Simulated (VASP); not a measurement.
# TiRh (P4/mmm) in VASP: a series of runs, part 2 of 2

VASP 6.6.1. The steps go on from the part before.

### Step 4. Single point, PBEsol (strain -0.0250 x Voigt [1, 1, 0, 0, 0, 0])

File INCAR:

```
  PREC = Accurate
  ENCUT = 520
  EDIFF = 1E-6
  ISMEAR = 0
  SIGMA = 0.15
  LREAL = F
  LASPH = T
  NELM = 80
  ALGO = Fast
  ISIF = 2
  LWAVE = F
  LCHARG = T
  GGA = PS
  LELF = T
  LVHAR = T
  NBANDS = 20
```

File KPOINTS:

```
regular mesh
0
Gamma
  16 16 14
```

File POSCAR:

```
TiRh
1.0
    2.9133000000      0.0000000000      0.0000000000
    0.0000000000      2.9133000000      0.0000000000
    0.0000000000      0.0000000000      3.3500000000
Ti Rh
1 1
Direct
    0.5000000000      0.5000000000      0.5000000000
    0.0000000000      0.0000000000      0.0000000000
```

Potentials or basis: VASP PAW PBE potentials, release 64 (Ti_sv, Rh_pv).

On the command line:

```bash
$ cat potpaw_PBE.64/Ti_sv/POTCAR potpaw_PBE.64/Rh_pv/POTCAR > POTCAR
$ mpirun -np 1 vasp_std > vasp.out
```

OUTCAR:

```text
PREC = Accurate
   ENCUT = 520
   EDIFF = 1E-6
   ISMEAR = 0
   LREAL = F
   LASPH = T
   NELM = 80
   ISIF = 2
   GGA = PS

 ion  position               nearest neighbor table
   1  0.500  0.500  0.500-   2 2.66   2 2.66   2 2.66   2 2.66   2 2.66   2 2.66   2 2.66   2 2.66

   2  0.000  0.000  0.000-   1 2.66   1 2.66   1 2.66   1 2.66   1 2.66   1 2.66   1 2.66   1 2.66

  LATTYP: Found a simple tetragonal cell.
 ALAT       =     2.9133000000
 C/A-ratio  =     1.1498987403

  Lattice vectors:

[... 191 lines left out ...]
      3     -35.4611      2.00000
      4     -35.4611      2.00000
      5     -22.1282      2.00000
      6     -21.9902      2.00000
[... 541 lines left out ...]
     19      15.3614      0.00000
     20      26.1368      0.00000

 [... further k-points ...]
[... 5 lines left out ...]
  --------------------------------------------------------------------------------------
  -------------------------------------------------------------------------------------
  Total        0.5493080      0.5493080      0.6355757      0.0000000      0.0000000      0.0000000
  in kB       30.9536058     30.9536058     35.8148075      0.0000000      0.0000000      0.0000000
  external PRESSURE =      32.5740063 kB  Pullay stress =       0.0000000 kB

 VOLUME and BASIS-vectors are now :
 -----------------------------------------------------------------------------
  energy-cutoff  :      520.00
  volume of cell :       28.43
      direct lattice vectors                 reciprocal lattice vectors
     2.913300000  0.000000000  0.000000000     0.343253355  0.000000000  0.000000000
     0.000000000  2.913300000  0.000000000     0.000000000  0.343253355  0.000000000
     0.000000000  0.000000000  3.350000000     0.000000000  0.000000000  0.298507463

 POSITION                                       TOTAL-FORCE (eV/Angst)
 -----------------------------------------------------------------------------------
      1.45665      1.45665      1.67500         0.000000      0.000000      0.000000
      0.00000      0.00000      0.00000         0.000000      0.000000      0.000000
 -----------------------------------------------------------------------------------
    total drift:                                0.000000      0.000000     -0.000000

  FREE ENERGIE OF THE ION-ELECTRON SYSTEM (eV)
  ---------------------------------------------------
  free  energy   TOTEN  =       -17.9741589432 eV

  energy  without entropy=      -17.9463984645  energy(sigma->0) =      -17.96027870
```

OSZICAR:

```text
N       E                     dE             d eps       ncg     rms          rms(c)
DAV:   1     0.300234057442E+03    0.30023E+03   -0.14958E+04 14456   0.161E+03
DAV:   2    -0.110698912614E+01   -0.30134E+03   -0.29302E+03 14988   0.478E+02
DAV:   3    -0.195456721403E+02   -0.18439E+02   -0.18146E+02 24160   0.109E+02
[... 20 lines left out ...]
RMM:  24    -0.179741537289E+02   -0.22536E-05   -0.24588E-05 11455   0.131E-02    0.141E-03
RMM:  25    -0.179741557216E+02   -0.19927E-05   -0.21663E-05 11072   0.115E-02    0.173E-03
RMM:  26    -0.179741570028E+02   -0.12812E-05   -0.14349E-05 10925   0.105E-02    0.158E-03
RMM:  27    -0.179741582149E+02   -0.12121E-05   -0.13418E-05 10726   0.955E-03    0.153E-03
RMM:  28    -0.179741589432E+02   -0.72821E-06   -0.85643E-06 10601   0.889E-03
   1 F= -.17974159E+02 E0= -.17960279E+02  d E =-.277605E-01
```

stdout:

```text
POSCAR found type information on POSCAR TiRh
 POSCAR found :  2 types and       2 ions
 scaLAPACK will be used
 -----------------------------------------------------------------------------
|                                                                             |
|                                                                             |
|     You enforced a specific xc type in the INCAR file but a different       |
|     I HOPE YOU KNOW WHAT YOU ARE DOING!                                     |
|                                                                             |
 -----------------------------------------------------------------------------

 LDA part: xc-table for (Slater+PW92), standard interpolation
 POSCAR, INCAR and KPOINTS ok, starting setup
 FFT: planning ... GRIDC
 FFT: planning ... GRID_SOFT
 FFT: planning ... GRID
 WAVECAR not read
 entering main loop
WARNING in EDDRMM: call to ZHEGV failed, returncode =   8  4      9
WARNING in EDDRMM: call to ZHEGV failed, returncode =   6  3     10
WARNING in EDDRMM: call to ZHEGV failed, returncode =   6  3     17
WARNING in EDDRMM: call to ZHEGV failed, returncode =   6  3     13
WARNING in EDDRMM: call to ZHEGV failed, returncode =   6  3      9
WARNING in EDDRMM: call to ZHEGV failed, returncode =   6  3      8
WARNING in EDDRMM: call to ZHEGV failed, returncode =   6  3     16
WARNING in EDDRMM: call to ZHEGV failed, returncode =   8  4      6
WARNING in EDDRMM: call to ZHEGV failed, returncode =   8  4      8
WARNING in EDDRMM: call to ZHEGV failed, returncode =   6  3      8
WARNING in EDDRMM: call to ZHEGV failed, returncode =   8  4      6
```

Wall time 5.1 min (1 thread of Intel Xeon Platinum 8259CL at 2.50GHz (Skylake/Cascade Lake), shared host); peak memory 0.31 GiB.

Results:

```
Free energy            : -17.9742 eV
Pressure               : 3.3 GPa
Band gap on the k mesh : zero (an odd number of electrons rules out a gap without spin polarisation)
```

Caveat: the cell differs from its parent crystal (strain -0.0250 x Voigt [1, 1, 0, 0, 0, 0]); the cell stands under pressure; the PAW data sets were made with another functional, which shifts forces and pressure a little.

### Step 5. Summary

| cell | further INCAR settings | gap on the mesh (eV) | pressure (GPa) |
| --- | --- | --- | --- |
| a = 2.689, b = 2.689, c = 3.350 Å, 2 atoms | ALGO = Fast; EDIFF = 1e-06; NBANDS = 20 | none | 53.2 |
| a = 2.764, b = 2.764, c = 3.350 Å, 2 atoms | ALGO = Fast; EDIFF = 1e-07; NBANDS = 20 | none | 32.6 |
| a = 2.913, b = 2.913, c = 3.350 Å, 2 atoms | ALGO = Fast; EDIFF = 1e-06; NBANDS = 20 | none | 3.3 |

Alike in all rows: task single point; level PBEsol; potentials or basis VASP PAW PBE potentials, release 64 (Ti_sv, Rh_pv); no spin polarisation; k mesh 16 × 16 × 14; cutoff (eV) 520; smearing gaussian 0.15 eV.

Caveats: the cell stands under pressure; the PAW data sets were made with another functional, which shifts forces and pressure a little.

Total energies depend on the potentials used, so only differences within one code and one set of settings carry meaning.
